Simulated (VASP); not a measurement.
# Gap of BiClO, level by level, part 2 of 6

How does the gap of BiClO depend on the functional? LASPH is on for some levels and off for others; the table marks which. The start is a cell from a database of measured crystal structures.

VASP 6.6.1, plane waves and PAW; the level of theory is named at each step.

Still holding for the runs below: Spin-orbit coupling is off here; with elements this heavy it splits and shifts levels by tenths of an eV or more.

So far, least gap on mesh and path (eV): step 2 (bands, level LDA, k 4×4×2) 2.48.

## Step 3: Bands with PBEsol, k 4×4×2

This step: PBEsol; plane waves and PAW (Bi_d, Cl, O) (VASP 6.6.1).

PBEsol restores the gradient expansion of exchange and is tuned for the cells of solids.

File INCAR:

```
SYSTEM = BiClO
PREC = Accurate
ENCUT = 520
EDIFF = 1E-06
NELM = 100
ISMEAR = 0
SIGMA = 0.02
LREAL = .FALSE.
ALGO = Normal
GGA = PS
NBANDS = 44
LORBIT = 11
LWAVE = .FALSE.
LCHARG = .FALSE.
KPAR = 4
NCORE = 2
```

File POSCAR:

```
BiClO
1.0
    3.8855100000      0.0000000000      0.0000000000
    0.0000000000      3.8855100000      0.0000000000
    0.0000000000      0.0000000000      7.3489000000
Bi Cl O
2 2 2
Direct
    0.5000000000      0.0000000000      0.3290400000
    0.0000000000      0.5000000000      0.6709600000
    0.0000000000      0.5000000000      0.1472000000
    0.5000000000      0.0000000000      0.8528000000
    0.0000000000      0.0000000000      0.5000000000
    0.5000000000      0.5000000000      0.5000000000
```

File KPOINTS:

```
Automatic mesh
0
Gamma
4 4 2
0 0 0
```

File KPOINTS_OPT:

```
Line mode
16
Line-mode
Reciprocal
  0.00000000   0.00000000   0.00000000 GAMMA
  0.00000000   0.50000000   0.00000000 X

  0.00000000   0.50000000   0.00000000 X
  0.50000000   0.50000000   0.00000000 M

  0.50000000   0.50000000   0.00000000 M
  0.00000000   0.00000000   0.00000000 GAMMA

  0.00000000   0.00000000   0.00000000 GAMMA
  0.00000000   0.00000000   0.50000000 Z

  0.00000000   0.00000000   0.50000000 Z
  0.00000000   0.50000000   0.50000000 R

  0.00000000   0.50000000   0.50000000 R
  0.50000000   0.50000000   0.50000000 A

  0.50000000   0.50000000   0.50000000 A
  0.00000000   0.00000000   0.50000000 Z

  0.00000000   0.50000000   0.00000000 X
  0.00000000   0.50000000   0.50000000 R

  0.50000000   0.50000000   0.00000000 M
  0.50000000   0.50000000   0.50000000 A
```

Potentials, in the order of the species: Bi_d, Cl and O (PBE family, release 64).

Launch:

```console
> mpirun -np 8 vasp_std
```

Numbers of over 12 decimals in the logs are rounded to 6 here.

What it wrote:

```text
[banner, memory and clock lines left out]
running    8 mpi-ranks, on    1 nodes
 distrk:  each k-point on    2 cores,    4 groups
 distr:  one band on    2 cores,    1 groups

 POSCAR found type information on POSCAR BiClO
 POSCAR found :  3 types and       6 ions
 [... a notice as in an earlier step ...]

 LDA part: xc-table for (Slater+PW92), standard interpolation
 POSCAR, INCAR and KPOINTS ok, starting setup
 FFT: planning ... GRIDC
 FFT: planning ... GRID_SOFT
 FFT: planning ... GRID
 WAVECAR not read
 entering main loop
       N       E                     dE             d eps       ncg     rms          rms(c)
DAV:   1     0.662077179083E+03    0.66208E+03   -0.26862E+04  1056   0.147E+03
DAV:   2     0.651196595466E+02   -0.59696E+03   -0.56078E+03  1088   0.425E+02
DAV:   3    -0.298956582562E+02   -0.95015E+02   -0.91828E+02  1240   0.168E+02
DAV:   4    -0.346429021808E+02   -0.47472E+01   -0.47168E+01  1272   0.391E+01
DAV:   5    -0.348126925257E+02   -0.16979E+00   -0.16973E+00  1472   0.756E+00    0.118E+01
DAV:   6    -0.310243244694E+02    0.37884E+01   -0.10595E+01  1556   0.331E+01    0.533E+00
DAV:   7    -0.308876140411E+02    0.13671E+00   -0.26200E+00  1200   0.752E+00    0.303E+00
DAV:   8    -0.308662000783E+02    0.21414E-01   -0.41284E-01  1248   0.294E+00    0.120E+00
DAV:   9    -0.308590842339E+02    0.71158E-02   -0.30432E-02  1600   0.124E+00    0.382E-01
DAV:  10    -0.308593825925E+02   -0.29836E-03   -0.93028E-03  1296   0.624E-01    0.985E-02
DAV:  11    -0.308594389594E+02   -0.56367E-04   -0.64557E-04  1480   0.145E-01    0.405E-02
DAV:  12    -0.308594382768E+02    0.68264E-06   -0.11575E-04  1324   0.769E-02    0.793E-03
DAV:  13    -0.308594394206E+02   -0.11438E-05   -0.16007E-05  1184   0.174E-02    0.543E-03
DAV:  14    -0.308594392399E+02    0.18064E-06   -0.15848E-06   788   0.662E-03
   1 F= -.30859439E+02 E0= -.30859439E+02  d E =-.334640E-30
 Start KPOINTS_OPT (optional k-point list driver)
k-point batch [1-12\144]
       N       E                     dE             ncg
DAV:   1     0.372968157393E+04   -0.24312E+04     1056
DAV:   2    -0.325996188134E+04   -0.69896E+04     1056
DAV:   3    -0.440179504748E+04   -0.11418E+04     1212
DAV:   4    -0.446245880452E+04   -0.60664E+02     1288
DAV:   5    -0.446443245001E+04   -0.19736E+01     1372
DAV:   6    -0.446449107707E+04   -0.58627E-01     1388
DAV:   7    -0.446449432011E+04   -0.32430E-02     1524
DAV:   8    -0.446449433705E+04   -0.16937E-04     1336
DAV:   9    -0.446449433730E+04   -0.25535E-06      820
[...]
k-point batch [133-144\144]
       N       E                     dE             ncg
DAV:   1     0.347092366167E+04   -0.21194E+05     1064
DAV:   2    -0.345381613142E+04   -0.69247E+04     1064
DAV:   3    -0.453991975110E+04   -0.10861E+04     1264
DAV:   4    -0.459073685741E+04   -0.50817E+02     1276
DAV:   5    -0.459251245858E+04   -0.17756E+01     1576
DAV:   6    -0.459253594471E+04   -0.23486E-01     1396
DAV:   7    -0.459253667057E+04   -0.72586E-03     1584
DAV:   8    -0.459253667986E+04   -0.92872E-05     1352
DAV:   9    -0.459253668006E+04   -0.19622E-06      872
```

Elapsed: 44 s, on 8 MPI ranks of Intel Xeon 6975P-C (Granite Rapids), shared host; peak memory 1.6 GiB; 5.7 min of CPU time.

From OUTCAR (step 3):

```text
 Found     12 irreducible k-points:

   NELECT =      56.0000    total number of electrons

 E-fermi :   4.7685

 k-point     1 :       0.0000    0.0000    0.0000
  band No.  band energies     occupation
    ...
     24       3.2242      2.00000
     25       3.6215      2.00000
     26       3.6215      2.00000
     27       3.6933      2.00000
     28       3.9089      2.00000
     29       7.7113      0.00000
     30       8.4187      0.00000
     31       9.9817      0.00000
     32       9.9817      0.00000
     33      11.8475      0.00000
    ...

 k-point     2 :       0.2500    0.0000    0.0000
  band No.  band energies     occupation
    ...
     24       3.3794      2.00000
     25       3.6340      2.00000
     26       4.1420      2.00000
     27       4.3093      2.00000
     28       4.3910      2.00000
     29       8.9641      0.00000
     30       9.3247      0.00000
     31       9.4733      0.00000
     32       9.6836      0.00000
     33      10.3385      0.00000
    ...

  Total       -0.1457461     -0.1457461      0.0555904      0.0000000      0.0000000      0.0000000
  in kB       -2.1046955     -2.1046955      0.8027723      0.0000000      0.0000000      0.0000000
  external PRESSURE =      -1.1355396 kB  Pullay stress =       0.0000000 kB

 POSITION                                       TOTAL-FORCE (eV/Angst)
 -----------------------------------------------------------------------------------
      1.94276      0.00000      2.41808        -0.000000      0.000000     -0.150784
      0.00000      1.94276      4.93082         0.000000      0.000000      0.150784
      0.00000      1.94276      1.08176         0.000000      0.000000      0.071203
      1.94276      0.00000      6.26714         0.000000     -0.000000     -0.071203
      0.00000      0.00000      3.67445         0.000000      0.000000     -0.000000
      1.94276      1.94276      3.67445         0.000000     -0.000000     -0.000000
 -----------------------------------------------------------------------------------
    total drift:                                0.000000      0.000000      0.000000

  FREE ENERGIE OF THE ION-ELECTRON SYSTEM (eV)
  ---------------------------------------------------
  free  energy   TOTEN  =       -30.8594392399 eV

  energy  without entropy=      -30.8594392399  energy(sigma->0) =      -30.85943924

 total charge
# of ion       s       p       d       tot
------------------------------------------
    1        1.642   0.843  10.017  12.502
    2        1.642   0.843  10.017  12.502
    3        1.593   3.488   0.000   5.081
    4        1.593   3.488   0.000   5.081
    5        1.572   3.401   0.000   4.973
    6        1.572   3.401   0.000   4.973
--------------------------------------------------
tot          9.614  15.465  20.033  45.113

[... 9 parts as in an earlier step ...]

[... 5 further parts left out ...]
```

The PAW data sets were made with PBE, which is usual practice but a small mismatch for other functionals.

Numbers from this step:

```yaml
free_energy_toten: -30.86 eV
fermi_energy: 4.769 eV
pressure: -0.1136 GPa
least_gap_on_mesh_and_path: 2.517 eV
least_direct_gap_on_mesh_and_path: 2.904 eV
least_direct_gap_at_k: 0, 0, 0.4667
```

Electronic bands along the path, in eV, zero at the valence-band top; v1 is the highest filled band, c1 the lowest empty one:

| point | v4 | v3 | v2 | v1 | c1 | c2 | c3 | c4 |
| --- | --- | --- | --- | --- | --- | --- | --- | --- |
| Γ | -1.07 | -1.07 | -1.00 | -0.79 | 3.01 | 3.72 | 5.29 | 5.29 |
| 0.47 of the way | -1.07 | -0.56 | -0.42 | -0.35 | 4.19 | 4.53 | 4.76 | 5.01 |
| X | -0.93 | -0.93 | -0.09 | -0.09 | 4.54 | 4.54 | 5.18 | 5.18 |
| 0.53 of the way | -1.06 | -1.06 | -0.72 | -0.72 | 4.49 | 4.49 | 5.44 | 5.44 |
| M | -0.73 | -0.73 | -0.67 | -0.67 | 4.04 | 4.04 | 5.79 | 5.79 |
| 0.53 of the way | -0.86 | -0.61 | -0.44 | -0.38 | 3.89 | 4.96 | 4.98 | 5.61 |
| Γ | -1.07 | -1.07 | -1.00 | -0.79 | 3.01 | 3.72 | 5.29 | 5.29 |
| 0.47 of the way | -0.94 | -0.94 | -0.78 | -0.57 | 2.78 | 3.37 | 5.29 | 5.29 |
| Z | -0.80 | -0.80 | -0.40 | -0.39 | 2.52 | 2.89 | 5.30 | 5.30 |
| 0.53 of the way | -0.83 | -0.81 | -0.61 | -0.14 | 4.14 | 4.39 | 5.09 | 5.15 |
| R | -0.72 | -0.72 | -0.09 | -0.09 | 4.34 | 4.34 | 5.27 | 5.27 |
| 0.47 of the way | -0.92 | -0.92 | -0.60 | -0.60 | 4.03 | 4.03 | 5.70 | 5.70 |
| A | -1.43 | -1.43 | -0.67 | -0.67 | 4.45 | 4.45 | 6.02 | 6.02 |
| 0.53 of the way | -0.97 | -0.79 | -0.53 | -0.41 | 3.50 | 4.68 | 5.11 | 5.62 |
| Z | -0.80 | -0.80 | -0.40 | -0.39 | 2.52 | 2.89 | 5.30 | 5.30 |
| jump to X | -0.93 | -0.93 | -0.09 | -0.09 | 4.54 | 4.54 | 5.18 | 5.18 |
| 0.47 of the way | -0.83 | -0.83 | -0.09 | -0.09 | 4.45 | 4.45 | 5.22 | 5.22 |
| R | -0.72 | -0.72 | -0.09 | -0.09 | 4.34 | 4.34 | 5.27 | 5.27 |
| jump to M | -0.73 | -0.73 | -0.67 | -0.67 | 4.04 | 4.04 | 5.79 | 5.79 |
| 0.47 of the way | -1.01 | -1.01 | -0.67 | -0.67 | 4.22 | 4.22 | 5.90 | 5.90 |
| A | -1.43 | -1.43 | -0.67 | -0.67 | 4.45 | 4.45 | 6.02 | 6.02 |

Of the projections kept (Bi, Cl, O), the largest for each band there; the rest of the weight can lie on other orbitals:

| point | v4 | v3 | v2 | v1 | c1 | c2 | c3 | c4 |
| --- | --- | --- | --- | --- | --- | --- | --- | --- |
| Γ | Cl 0.61 | Cl 0.61 | Cl 0.63 | O 0.53 | Bi 0.75 | Bi 0.70 | Bi 0.74 | Bi 0.74 |
| X | Cl 0.70 | Cl 0.70 | Cl 0.42 | Cl 0.42 | Bi 0.55 | Bi 0.55 | Bi 0.80 | Bi 0.80 |
| M | Cl 0.72 | Cl 0.72 | O 0.98 | O 0.98 | Bi 0.67 | Bi 0.67 | Bi 0.68 | Bi 0.68 |
| Γ | Cl 0.61 | Cl 0.61 | Cl 0.63 | O 0.53 | Bi 0.75 | Bi 0.70 | Bi 0.74 | Bi 0.74 |
| Z | Cl 0.89 | Cl 0.89 | Cl 0.88 | O 0.66 | Bi 0.79 | Bi 0.86 | Bi 0.78 | Bi 0.78 |
| R | Cl 0.54 | Cl 0.54 | Cl 0.51 | Cl 0.51 | Bi 0.58 | Bi 0.58 | Bi 0.78 | Bi 0.78 |

Force by atom:

| atom | x (eV/Å) | y (eV/Å) | z (eV/Å) | size |
| --- | --- | --- | --- | --- |
| Bi1 | 0.000 | 0.000 | -0.151 | 0.151 |
| Bi2 | 0.000 | 0.000 | 0.151 | 0.151 |
| Cl3 | 0.000 | 0.000 | 0.071 | 0.071 |
| Cl4 | 0.000 | 0.000 | -0.071 | 0.071 |
| O5 | 0.000 | 0.000 | 0.000 | 0.000 |
| O6 | 0.000 | 0.000 | 0.000 | 0.000 |

The gap is 2.52 eV, indirect. Against LDA that is +0.04 eV; the cost is about the same.

## Step 4: Bands with r2SCAN, k 4×4×2

This step: r2SCAN; plane waves and PAW (Bi_d, Cl, O) (VASP 6.6.1).

r2SCAN adds the kinetic-energy density, costs more than a GGA and is run with LASPH.

Edit INCAR of step 3 so:

```diff
@@ -9,3 +9,4 @@
 ALGO = Normal
-GGA = PS
+METAGGA = R2SCAN
+LASPH = .TRUE.
 NBANDS = 44
```

POSCAR is that of step 3.

KPOINTS is that of step 3.

KPOINTS_OPT is that of step 3.

Launch:

```console
> mpirun -np 8 vasp_std
```

What it wrote:

```text
[banner, memory and clock lines left out]
running    8 mpi-ranks, on    1 nodes
[...]
[... a notice as in an earlier step ...]

 LDA part: xc-table for (None), standard interpolation
 POSCAR, INCAR and KPOINTS ok, starting setup
[...]
entering main loop
       N       E                     dE             d eps       ncg     rms          rms(c)
DAV:   1     0.547428209905E+03    0.54743E+03   -0.27445E+04  1056   0.150E+03
DAV:   2    -0.657055424461E+02   -0.61313E+03   -0.57594E+03  1080   0.434E+02
DAV:   3    -0.163370052021E+03   -0.97665E+02   -0.94314E+02  1232   0.173E+02
DAV:   4    -0.168333991797E+03   -0.49639E+01   -0.49324E+01  1260   0.402E+01
[...]
DAV:  13    -0.149482237332E+03   -0.19939E-04   -0.64481E-05  1368   0.686E-02    0.161E-02
DAV:  14    -0.149482237873E+03   -0.54126E-06   -0.11217E-05  1312   0.196E-02    0.529E-03
DAV:  15    -0.149482237684E+03    0.18902E-06   -0.11997E-06   864   0.701E-03
   1 F= -.14948224E+03 E0= -.14948224E+03  d E =-.199828E-45
 Start KPOINTS_OPT (optional k-point list driver)
k-point batch [1-12\144]
       N       E                     dE             ncg
DAV:   1     0.368411188748E+04   -0.24767E+04     1056
DAV:   2    -0.361800039848E+04   -0.73021E+04     1064
DAV:   3    -0.479742458411E+04   -0.11794E+04     1212
DAV:   4    -0.485801034061E+04   -0.60586E+02     1296
DAV:   5    -0.486014966237E+04   -0.21393E+01     1456
DAV:   6    -0.486019941749E+04   -0.49755E-01     1396
DAV:   7    -0.486020151722E+04   -0.20997E-02     1516
DAV:   8    -0.486020153380E+04   -0.16587E-04     1392
DAV:   9    -0.486020153406E+04   -0.25378E-06      824
[...]
k-point batch [133-144\144]
       N       E                     dE             ncg
DAV:   1     0.341679262644E+04   -0.21248E+05     1064
DAV:   2    -0.379917287920E+04   -0.72160E+04     1056
DAV:   3    -0.493212839539E+04   -0.11330E+04     1252
DAV:   4    -0.498440443539E+04   -0.52276E+02     1276
DAV:   5    -0.498636410270E+04   -0.19597E+01     1576
DAV:   6    -0.498639048680E+04   -0.26384E-01     1380
DAV:   7    -0.498639128526E+04   -0.79846E-03     1584
DAV:   8    -0.498639129783E+04   -0.12571E-04     1420
DAV:   9    -0.498639129806E+04   -0.22983E-06      864
```

It took 2.1 min on 8 MPI ranks; peak memory 1.7 GiB; 17 min of CPU time.

From OUTCAR (step 4):

```text
  Total        1.1334366      1.1334366      1.0931433      0.0000000     -0.0000000      0.0000000
  in kB       16.3677667     16.3677667     15.7858978      0.0000000     -0.0000000      0.0000000
  external PRESSURE =      16.1738104 kB  Pullay stress =       0.0000000 kB

 POSITION                                       TOTAL-FORCE (eV/Angst)
 -----------------------------------------------------------------------------------
      1.94276      0.00000      2.41808        -0.000000     -0.000000     -0.071039
      0.00000      1.94276      4.93082         0.000000      0.000000      0.071039
      0.00000      1.94276      1.08176        -0.000000     -0.000000      0.032433
      1.94276      0.00000      6.26714         0.000000      0.000000     -0.032433
      0.00000      0.00000      3.67445        -0.000000     -0.000000      0.000000
      1.94276      1.94276      3.67445        -0.000000      0.000000      0.000000
 -----------------------------------------------------------------------------------
    total drift:                                0.000000      0.000000      0.000000

  FREE ENERGIE OF THE ION-ELECTRON SYSTEM (eV)
  ---------------------------------------------------
  free  energy   TOTEN  =      -149.4822376841 eV

  energy  without entropy=     -149.4822376841  energy(sigma->0) =     -149.48223768

[... 2 parts as in an earlier step ...]

[... 1 further part left out ...]
[key lines of the parts left out:]
E-fermi :   4.6344
```

The electronic bands at the labelled points (eV, zero at the valence-band top; v1 is the highest filled band, c1 the lowest empty one):

| point | v4 | v3 | v2 | v1 | c1 | c2 | c3 | c4 |
| --- | --- | --- | --- | --- | --- | --- | --- | --- |
| Γ | -1.15 | -1.15 | -1.02 | -0.76 | 3.56 | 4.22 | 5.84 | 5.84 |
| 0.47 of the way | -1.15 | -0.63 | -0.41 | -0.40 | 4.76 | 5.05 | 5.30 | 5.56 |
| X | -1.01 | -1.01 | -0.09 | -0.09 | 5.11 | 5.11 | 5.73 | 5.73 |
| 0.53 of the way | -1.14 | -1.14 | -0.77 | -0.77 | 5.02 | 5.02 | 6.02 | 6.02 |
| M | -0.80 | -0.80 | -0.74 | -0.74 | 4.59 | 4.59 | 6.40 | 6.40 |
| 0.53 of the way | -0.94 | -0.69 | -0.48 | -0.39 | 4.44 | 5.50 | 5.57 | 6.18 |
| Γ | -1.15 | -1.15 | -1.02 | -0.76 | 3.56 | 4.22 | 5.84 | 5.84 |
| 0.47 of the way | -1.02 | -1.02 | -0.81 | -0.57 | 3.31 | 3.90 | 5.85 | 5.85 |
| Z | -0.89 | -0.89 | -0.45 | -0.42 | 3.03 | 3.49 | 5.87 | 5.87 |
| 0.53 of the way | -0.92 | -0.87 | -0.65 | -0.14 | 4.65 | 4.96 | 5.65 | 5.73 |
| R | -0.79 | -0.79 | -0.10 | -0.10 | 4.92 | 4.92 | 5.81 | 5.81 |
| 0.47 of the way | -0.99 | -0.99 | -0.64 | -0.64 | 4.57 | 4.57 | 6.25 | 6.25 |
| A | -1.50 | -1.50 | -0.74 | -0.74 | 4.97 | 4.97 | 6.61 | 6.61 |
| 0.53 of the way | -1.05 | -0.87 | -0.53 | -0.45 | 4.05 | 5.23 | 5.66 | 6.18 |
| Z | -0.89 | -0.89 | -0.45 | -0.42 | 3.03 | 3.49 | 5.87 | 5.87 |
| jump to X | -1.01 | -1.01 | -0.09 | -0.09 | 5.11 | 5.11 | 5.73 | 5.73 |
| 0.47 of the way | -0.90 | -0.90 | -0.10 | -0.10 | 5.03 | 5.03 | 5.77 | 5.77 |
| R | -0.79 | -0.79 | -0.10 | -0.10 | 4.92 | 4.92 | 5.81 | 5.81 |
| jump to M | -0.80 | -0.80 | -0.74 | -0.74 | 4.59 | 4.59 | 6.40 | 6.40 |
| 0.47 of the way | -1.08 | -1.08 | -0.74 | -0.74 | 4.76 | 4.76 | 6.50 | 6.50 |
| A | -1.50 | -1.50 | -0.74 | -0.74 | 4.97 | 4.97 | 6.61 | 6.61 |

Of the projections kept (Bi, Cl, O), the largest for each band there; the rest of the weight can lie on other orbitals:

| point | v4 | v3 | v2 | v1 | c1 | c2 | c3 | c4 |
| --- | --- | --- | --- | --- | --- | --- | --- | --- |
| Γ | Cl 0.65 | Cl 0.65 | Cl 0.63 | O 0.51 | Bi 0.77 | Bi 0.74 | Bi 0.76 | Bi 0.76 |
| X | Cl 0.71 | Cl 0.71 | Cl 0.42 | Cl 0.42 | Bi 0.59 | Bi 0.59 | Bi 0.82 | Bi 0.82 |
| M | Cl 0.71 | Cl 0.71 | O 0.98 | O 0.98 | Bi 0.69 | Bi 0.69 | Bi 0.69 | Bi 0.69 |
| Γ | Cl 0.65 | Cl 0.65 | Cl 0.63 | O 0.51 | Bi 0.77 | Bi 0.74 | Bi 0.76 | Bi 0.76 |
| Z | Cl 0.90 | Cl 0.90 | Cl 0.89 | O 0.67 | Bi 0.81 | Bi 0.87 | Bi 0.80 | Bi 0.80 |
| R | Cl 0.57 | Cl 0.57 | Cl 0.49 | Cl 0.49 | Bi 0.61 | Bi 0.61 | Bi 0.80 | Bi 0.80 |

The gap is 3.03 eV, indirect. Against LDA that is +0.56 eV; this run took 2.9 times the core time.

[end of part 2 of 6]

[Lines on the potential files, build, host, timing and source positions are cut from VASP's logs without a mark.]

[Logs are printed without paths, hosts, clocks, repeated set-up lines and the standing remarks that a program may print on its own settings, such as how far it seeks lower states.]

[Hosts, paths, dates, database ids (printed as entryN), source tags and the programs' standing remarks are cut or masked in the printed files.]

[A measured line is paired with the nearest computed mode of its activity, which favours agreement.]

[In band tables of VASP the shares of atoms and orbitals are scaled to a sum of 1 inside the atoms' spheres.]
